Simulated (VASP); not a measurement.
# TiAu (Pm-3m) in VASP: a series of runs

The runs below take TiAu through single point, relaxation of cell and atoms, with r2SCAN.

Everything below comes from runs of VASP 6.6.1. Logs are shortened: lines on timing, memory, paths and dates and some standing lists are left out, and cuts for length are marked.

**1. The cell of the first run**

It takes space group Pm-3m (No. 221, cubic). The conventional cell has a = 3.308 Å, b = 3.308 Å, c = 3.308 Å, α = 90.00°, β = 90.00°, γ = 90.00°. Ti (site symmetry m-3m) has 8 Au at 2.86 Å and 6 Ti at 3.31 Å within 3.8 Å. Au (site symmetry m-3m) has 8 Ti at 2.86 Å and 6 Au at 3.31 Å within 3.8 Å.

**2. Single point, r2SCAN**

Contents of POSCAR:

```
TiAu
1.0
    3.3075771400      0.0000000000      0.0000000000
    0.0000000000      3.3075771400      0.0000000000
    0.0000000000      0.0000000000      3.3075771400
Ti Au
1 1
Direct
    0.5000000000      0.5000000000      0.5000000000
    0.0000000000      0.0000000000      0.0000000000
```

Contents of INCAR.step1:

```
SYSTEM = TiAu
PREC     = Accurate       ! precision mode
ENCUT    = 550            ! plane-wave cutoff, eV
ISMEAR   = -1             ! smearing method
SIGMA    = 0.1            ! smearing width, eV
LREAL    = .FALSE.        ! projectors in reciprocal space
LASPH    = .TRUE.         ! aspherical terms in the spheres
NELM     = 120            ! most SCF steps
NBANDS   = 18             ! bands
GGA      = PE             ! functional
ALGO     = Normal         ! electronic algorithm
EDIFF    = 1E-5           ! SCF threshold, eV
LWAVE    = .TRUE.         ! write WAVECAR
LCHARG   = .FALSE.        ! write CHGCAR
GGA_COMPAT= .FALSE.
```

Contents of INCAR.step2:

```
SYSTEM = TiAu
PREC     = Accurate       ! precision mode
ENCUT    = 550            ! plane-wave cutoff, eV
EDIFF    = 1E-6           ! SCF threshold, eV
ISMEAR   = -1             ! smearing method
SIGMA    = 0.1            ! smearing width, eV
LREAL    = .FALSE.        ! projectors in reciprocal space
LASPH    = .TRUE.         ! aspherical terms in the spheres
NELM     = 120            ! most SCF steps
ALGO     = Normal         ! electronic algorithm
ISIF     = 2              ! what is computed and relaxed
LWAVE    = .FALSE.        ! write WAVECAR
LCHARG   = .TRUE.         ! write CHGCAR
METAGGA  = R2SCAN         ! meta-GGA
LMIXTAU  = .TRUE.       
LELF     = .TRUE.         ! ELF
LVHAR    = .TRUE.       
NBANDS   = 18             ! bands
ISTART   = 1            
GGA_COMPAT= .FALSE.
```

Contents of KPOINTS:

```
regular mesh
0
G
  10 10 10
  0 0 0
```

Potentials or basis: VASP PAW PBE potentials, release 64 (Ti_sv, Au).

Command:

```
$ cat potpaw_PBE.64/Ti_sv/POTCAR potpaw_PBE.64/Au/POTCAR > POTCAR
$ cp INCAR.step1 INCAR
$ mpirun -np 1 vasp_std > vasp.out
$ cp INCAR.step2 INCAR
$ mpirun -np 1 vasp_std > vasp.out
```

OUTCAR:

```text
SYSTEM = TiAu
   PREC = Accurate
   ENCUT = 550
   EDIFF = 1E-6
   ISMEAR = -1
   LREAL = .FALSE.
   LASPH = .TRUE.
   NELM = 120
   ISIF = 2
   METAGGA = R2SCAN
   ISTART = 1

 ion  position               nearest neighbor table
   1  0.500  0.500  0.500-   2 2.86   2 2.86   2 2.86   2 2.86   2 2.86   2 2.86   2 2.86   2 2.86

   2  0.000  0.000  0.000-   1 2.86   1 2.86   1 2.86   1 2.86   1 2.86   1 2.86   1 2.86   1 2.86

  LATTYP: Found a simple cubic cell.
 ALAT       =     3.3075771400

  Lattice vectors:

 A1 = (   3.3075771400,   0.0000000000,   0.0000000000)
 A2 = (   0.0000000000,   3.3075771400,   0.0000000000)
 A3 = (   0.0000000000,   0.0000000000,   3.3075771400)

Analysis of symmetry for initial positions (statically):
=====================================================================
 Subroutine PRICEL returns:
 Original cell was already a primitive cell.

 Routine SETGRP: Setting up the symmetry group for a
 simple cubic supercell.

 Subroutine GETGRP returns: Found 48 space group operations
 (whereof 48 operations were pure point group operations)
 out of a pool of 48 trial point group operations.

The static configuration has the point symmetry O_h .

Analysis of symmetry for dynamics (positions and initial velocities):
=====================================================================
 Subroutine PRICEL returns:
 Original cell was already a primitive cell.

 Routine SETGRP: Setting up the symmetry group for a
 simple cubic supercell.

 Subroutine GETGRP returns: Found 48 space group operations
 (whereof 48 operations were pure point group operations)
 out of a pool of 48 trial point group operations.

The dynamic configuration has the point symmetry O_h .

 Subroutine INISYM returns: Found 48 space group operations
 (whereof 48 operations are pure point group operations),
 and found     1 'primitive' translations

----------------------------------------------------------------------------------------

                                     Primitive cell

  volume of cell :      36.1851

  direct lattice vectors                    reciprocal lattice vectors
     3.307577140  0.000000000  0.000000000     0.302336108  0.000000000  0.000000000
     0.000000000  3.307577140  0.000000000     0.000000000  0.302336108  0.000000000
     0.000000000  0.000000000  3.307577140     0.000000000  0.000000000  0.302336108

  length of vectors
     3.307577140  3.307577140  3.307577140     0.302336108  0.302336108  0.302336108

  position of ions in fractional coordinates (direct lattice)
     0.500000000  0.500000000  0.500000000
     0.000000000  0.000000000  0.000000000

  ion indices of the primitive-cell ions
   primitive index   ion index
                 1           1
                 2           2

----------------------------------------------------------------------------------------

 KPOINTS: regular mesh

Automatic generation of k-mesh.
 Grid dimensions read from file:
 generate k-points for:   10   10   10

 Generating k-lattice:

  Cartesian coordinates                     Fractional coordinates (reciprocal lattice)
     0.030233611  0.000000000  0.000000000     0.100000000  0.000000000  0.000000000
     0.000000000  0.030233611  0.000000000     0.000000000  0.100000000  0.000000000
     0.000000000  0.000000000  0.030233611     0.000000000  0.000000000  0.100000000

  Length of vectors
     0.030233611  0.030233611  0.030233611

  Shift w.r.t. Gamma in fractional coordinates (k-lattice)
     0.000000000  0.000000000  0.000000000

 Subroutine IBZKPT returns following result:
 ===========================================

 Found     56 irreducible k-points:

 Following reciprocal coordinates:
            Coordinates               Weight
  0.000000  0.000000  0.000000      1.000000
  0.100000  0.000000  0.000000      6.000000
  0.200000  0.000000  0.000000      6.000000
  0.300000  0.000000  0.000000      6.000000
  0.400000  0.000000  0.000000      6.000000
  0.500000  0.000000  0.000000      3.000000
[... 16 lines left out ...]
  0.200000  0.100000  0.100000     24.000000
  0.300000  0.100000  0.100000     24.000000
 [... further k-points ...]
   k-points           NKPTS =     56   k-points in BZ     NKDIM =     56   number of bands    NBANDS=     18
   number of dos      NEDOS =    301   number of ions     NIONS =      2
   total plane-waves  NPLWV =  21952
   dimension x,y,z NGX =    28 NGY =   28 NGZ =   28
   dimension x,y,z NGXF=    56 NGYF=   56 NGZF=   56
   ions per type =               1   1
   NGX,Y,Z   is equivalent  to a cutoff of  14.07, 14.07, 14.07 a.u.
   NGXF,Y,Z  is equivalent  to a cutoff of  28.15, 28.15, 28.15 a.u.
 SYSTEM =  TiAu
   PREC   = accura    normal or accurate (medium, high low for compatibility)
   ISTART =      1    job   : 0-new  1-cont  2-samecut
   ICHARG =      0    charge: 1-file 2-atom 10-const
   ISPIN  =      1    spin polarized calculation?
   LNONCOLLINEAR =      F non collinear calculations
   LSORBIT =      F    spin-orbit coupling
   LASPH  =      T    aspherical Exc in radial PAW
   ENCUT  =  550.0 eV  40.42 Ry    6.36 a.u.   6.32  6.32  6.32*2*pi/ulx,y,z
   NELM   =    120;   NELMIN=  2; NELMDL=  0     # of ELM steps
   EDIFF  = 0.1E-05   stopping-criterion for ELM
   LREAL  =      F    real-space projection
   EDIFFG = 0.1E-04   stopping-criterion for IOM
   NSW    =      0    number of steps for IOM
   IBRION =     -1    ionic relax: 0-MD 1-quasi-New 2-CG
   NFREE  =      0    steps in history (QN), initial steepest desc. (CG)
   ISIF   =      2    stress and relaxation
   ISYM   =      2    0-nonsym 1-usesym 2-fastsym
   POTIM  = 0.5000    time-step for ionic-motion
   TEBEG  =    0.0;   TEEND  =   0.0 temperature during run
   PSTRESS=    0.0 pullay stress
   NELECT =      23.0000    total number of electrons
   NUPDOWN=      -1.0000    fix difference up-down
   EMIN   =  10.00;   EMAX   =-10.00  energy-range for DOS
   EFERMI =   0.00;   METHOD = LEGACY
   ISMEAR =    -1;   SIGMA  =   0.10  broadening in eV -4-tet -1-fermi 0-gaus
   EFERMI_NEDOS =   21; number of points for ismear=-14 and -15
   IALGO  =     38    algorithm
   IMIX   =      4    mixing-type and parameters
     AMIX     =   0.40;   BMIX     =  1.00
     AMIX_MAG =   1.60;   BMIX_MAG =  1.00
  volume/ion in A,a.u.               =      18.09       122.09
  Fermi-wavevector in a.u.,A,eV,Ry     =   1.407583  2.659947 26.957100  1.981291
  Thomas-Fermi vector in A             =   2.529828
   LORBIT       =      0    0 simple, 1 ext, 2 COOP (PROOUT), +10 PAW based schemes
   METAGGA = R2SCAN    functional components
   LHFCALC =     F    Hartree Fock is set to
   AEXX    =    0.0000 exact exchange contribution
   IVDW    =     0    specifies the selected vdW correction
   LEPSILON=     F    determine dielectric tensor
   LRPA    =     F    only Hartree local field effects (RPA)
 non-spin polarized calculation
  energy-cutoff  :      550.00
  volume of cell :       36.19
 maximum number of plane-waves:      1082
 NGX is ok and might be reduce to    28
   NGX = 13   NGY = 13   NGZ = 13

 number of electron      22.9999996 magnetization

 Free energy of the ion-electron system (eV)
  ---------------------------------------------------
  ext. energy  EPLUGINS =         0.00000000
  ---------------------------------------------------
  free energy    TOTEN  =       -64.20395703 eV

  energy without entropy =      -64.09404494  energy(sigma->0) =      -64.14900099

 E-fermi :   8.6639     XC(G=0): -12.8180

 val. band max:        8.6626019203   @ k =   0.5000   0.2000   0.1000
 cond. band min:       8.6724289668   @ k =   0.4000   0.2000   0.1000
 fundamental gap:      0.0098270465
 Fermi energy:         8.6639488187

 k-point     1 :       0.0000    0.0000    0.0000
  band No.  band energies     occupation
      1     -51.3875      2.00000
      2     -26.5159      2.00000
      3     -26.5159      2.00000
      4     -26.5159      2.00000
      5      -0.1468      2.00000
      6       2.4072      2.00000
[... 10 lines left out ...]
     17      15.4215      0.00000
     18      15.4215      0.00000

 k-point     2 :       0.1000    0.0000    0.0000
  band No.  band energies     occupation
      1     -51.3867      2.00000
      2     -26.5264      2.00000
      3     -26.5153      2.00000
      4     -26.5153      2.00000
      5       0.0263      2.00000
      6       2.4553      2.00000
[... 10 lines left out ...]
     17      15.8780      0.00000
     18      15.8780      0.00000

 k-point     3 :       0.2000    0.0000    0.0000
  band No.  band energies     occupation
      1     -51.3845      2.00000
      2     -26.5537      2.00000
      3     -26.5137      2.00000
      4     -26.5137      2.00000
      5       0.5157      2.00000
      6       2.5870      2.00000
[... 10 lines left out ...]
     17      17.0372      0.00000
     18      17.0372      0.00000

 k-point     4 :       0.3000    0.0000    0.0000
  band No.  band energies     occupation
      1     -51.3818      2.00000
      2     -26.5873      2.00000
      3     -26.5116      2.00000
      4     -26.5116      2.00000
      5       1.2037      2.00000
      6       2.7633      2.00000
[... 375 lines left out ...]
      4     -26.5241      2.00000
      5       0.3646      2.00000
      6       2.6184      2.00000
[... 10 lines left out ...]
     17      15.3298      0.00000
     18      15.3298      0.00000

 k-point    23 :       0.2000    0.1000    0.1000
  band No.  band energies     occupation
      1     -51.3829      2.00000
      2     -26.5518      2.00000
      3     -26.5234      2.00000
      4     -26.5224      2.00000
      5       0.8356      2.00000
      6       2.7345      2.00000
[... 10 lines left out ...]
     17      16.0670      0.00000
     18      16.3992      0.00000

 k-point    24 :       0.3000    0.1000    0.1000
  band No.  band energies     occupation
      1     -51.3802      2.00000
      2     -26.5847      2.00000
      3     -26.5206      2.00000
      4     -26.5203      2.00000
      5       1.4844      2.00000
      6       2.8903      2.00000
[... 10 lines left out ...]
     17      17.1325      0.00000
     18      17.7767      0.00000

 [... further k-points ...]

------------------------ aborting loop because EDIFF is reached ----------------------------------------

  FORCE on cell =-STRESS in cart. coord.  units (eV):
  Direction    XX          YY          ZZ          XY          YZ          ZX
  --------------------------------------------------------------------------------------
  -------------------------------------------------------------------------------------
  Total       -1.7246067     -1.7246067     -1.7246067      0.0000000     -0.0000000      0.0000000
  in kB      -76.3608422    -76.3608422    -76.3608422      0.0000000     -0.0000000      0.0000000
  external PRESSURE =     -76.3608422 kB  Pullay stress =       0.0000000 kB

 VOLUME and BASIS-vectors are now :
 -----------------------------------------------------------------------------
  energy-cutoff  :      550.00
  volume of cell :       36.19
      direct lattice vectors                 reciprocal lattice vectors
     3.307577140  0.000000000  0.000000000     0.302336108  0.000000000  0.000000000
     0.000000000  3.307577140  0.000000000     0.000000000  0.302336108  0.000000000
     0.000000000  0.000000000  3.307577140     0.000000000  0.000000000  0.302336108

 POSITION                                       TOTAL-FORCE (eV/Angst)
 -----------------------------------------------------------------------------------
      1.65379      1.65379      1.65379         0.000000      0.000000      0.000000
      0.00000      0.00000      0.00000         0.000000      0.000000      0.000000
 -----------------------------------------------------------------------------------
    total drift:                                0.000000      0.000000      0.000000

  FREE ENERGIE OF THE ION-ELECTRON SYSTEM (eV)
  ---------------------------------------------------
  free  energy   TOTEN  =       -64.2039570303 eV

  energy  without entropy=      -64.0940449438  energy(sigma->0) =      -64.14900099
```

Wall time 3.9 min (1 thread of Intel Xeon 8259CL, shared host); peak memory 0.2 GiB.

What came out:

| Item | Value |
| --- | --- |
| Free energy | -64.2040 eV |
| Pressure | -7.6 GPa |
| Band gap on the k mesh | zero (an odd number of electrons rules out a gap without spin polarisation) |

Caveat: the cell stands under tension; the PAW data sets were made with another functional, which shifts forces and pressure a little; spin-orbit coupling is left out, which moves the levels of the heavy elements.

**3. Relaxation of cell and atoms, r2SCAN**

This run uses another cell than the first one, of 17.23 Å³/atom.

Contents of POSCAR:

```
TiAu
1.0
    3.2540000000      0.0000000000      0.0000000000
    0.0000000000      3.2540000000      0.0000000000
    0.0000000000      0.0000000000      3.2540000000
Ti Au
1 1
Direct
    0.5000000000      0.5000000000      0.5000000000
    0.0000000000      0.0000000000      0.0000000000
```

Contents of INCAR.step1:

```
SYSTEM = TiAu
PREC = Accurate
ENCUT = 550
ISMEAR = -1
SIGMA = 0.1
LREAL = .FALSE.
LASPH = .TRUE.
NELM = 120
GGA = PE
ALGO = Normal
EDIFF = 1E-5
LWAVE = .TRUE.
LCHARG = .FALSE.
GGA_COMPAT = .FALSE.
IBRION = 2
ISIF = 3
EDIFFG = -0.005
NELMIN = 4
NSW = 100
```

Contents of INCAR.step2:

```
SYSTEM = TiAu
PREC = Accurate
ENCUT = 550
EDIFF = 1E-7
ISMEAR = -1
SIGMA = 0.1
LREAL = .FALSE.
LASPH = .TRUE.
NELM = 120
ALGO = Normal
ISIF = 3
LWAVE = .FALSE.
LCHARG = .FALSE.
METAGGA = R2SCAN
LMIXTAU = .TRUE.
IBRION = 2
NSW = 80
EDIFFG = -0.01
ISTART = 1
GGA_COMPAT = .FALSE.
NELMIN = 4
```

Contents of KPOINTS:

```
Automatic mesh
0
G
  10 10 10
  0 0 0
```

Potentials or basis: VASP PAW PBE potentials, release 64 (Ti_sv, Au).

Command:

```
$ cat potpaw_PBE.64/Ti_sv/POTCAR potpaw_PBE.64/Au/POTCAR > POTCAR
$ cp INCAR.step1 INCAR
$ mpirun -np 1 vasp_std > vasp.out
$ cp INCAR.step2 INCAR
$ mpirun -np 1 vasp_std > vasp.out
```

Wall time 11 min (1 thread of Intel Xeon 8259CL, shared host); peak memory 0.2 GiB.

It converged, with:

```
Free energy                           : -64.2531 eV
Relaxed volume                        : 17.10 Å³/atom
Relaxed cell                          : a = 3.246 Å, b = 3.246 Å, c = 3.246 Å, α = 90.00°, β = 90.00°, γ = 90.00°
Space group after relaxing (to 0.1 Å) : Pm-3m (No. 221)
Energy gained by relaxing             : 0.4 meV/atom
Ionic steps                           : 3
Pressure after relaxing               : 0.0 GPa
Band gap on the k mesh                : zero (an odd number of electrons rules out a gap without spin polarisation)
```

Step by step:
```
step  energy change (eV)  largest force (eV/Å)  pressure (GPa)  volume (Å³)
   1              0.0000                0.0000           -1.12        34.46
   2              0.0008                0.0000            1.61        33.86
   3             -0.0009                0.0000            0.01        34.20
```

Final structure:
```cif
data_structure
_symmetry_space_group_name_H-M 'P 1'
_symmetry_Int_Tables_number 1
_cell_length_a 3.2460
_cell_length_b 3.2460
_cell_length_c 3.2460
_cell_angle_alpha 90.000
_cell_angle_beta 90.000
_cell_angle_gamma 90.000
_cell_volume 34.20
loop_
_atom_site_label
_atom_site_type_symbol
_atom_site_fract_x
_atom_site_fract_y
_atom_site_fract_z
_atom_site_occupancy
Ti1 Ti 0.50000 0.50000 0.50000 1
Au1 Au 0.00000 0.00000 0.00000 1
```

Levels at points of the mesh, in eV from the Fermi level:
```tsv
k point	band 10	band 11	band 12	band 13	band 14	band 15
(0.00, 0.00, 0.00)	-4.65	0.32	0.32	2.06	2.06	2.06
(0.50, 0.00, 0.00)	-4.09	-2.62	-0.78	0.30	0.30	1.54
(0.50, 0.50, 0.00)	-2.21	-0.47	-0.47	0.77	2.03	2.03
(0.50, 0.50, 0.50)	-2.01	-2.01	-2.01	2.32	2.32	2.44
```

Caveat: the PAW data sets were made with another functional, which shifts forces and pressure a little; spin-orbit coupling is left out, which moves the levels of the heavy elements.

[end of part 1 of 2]
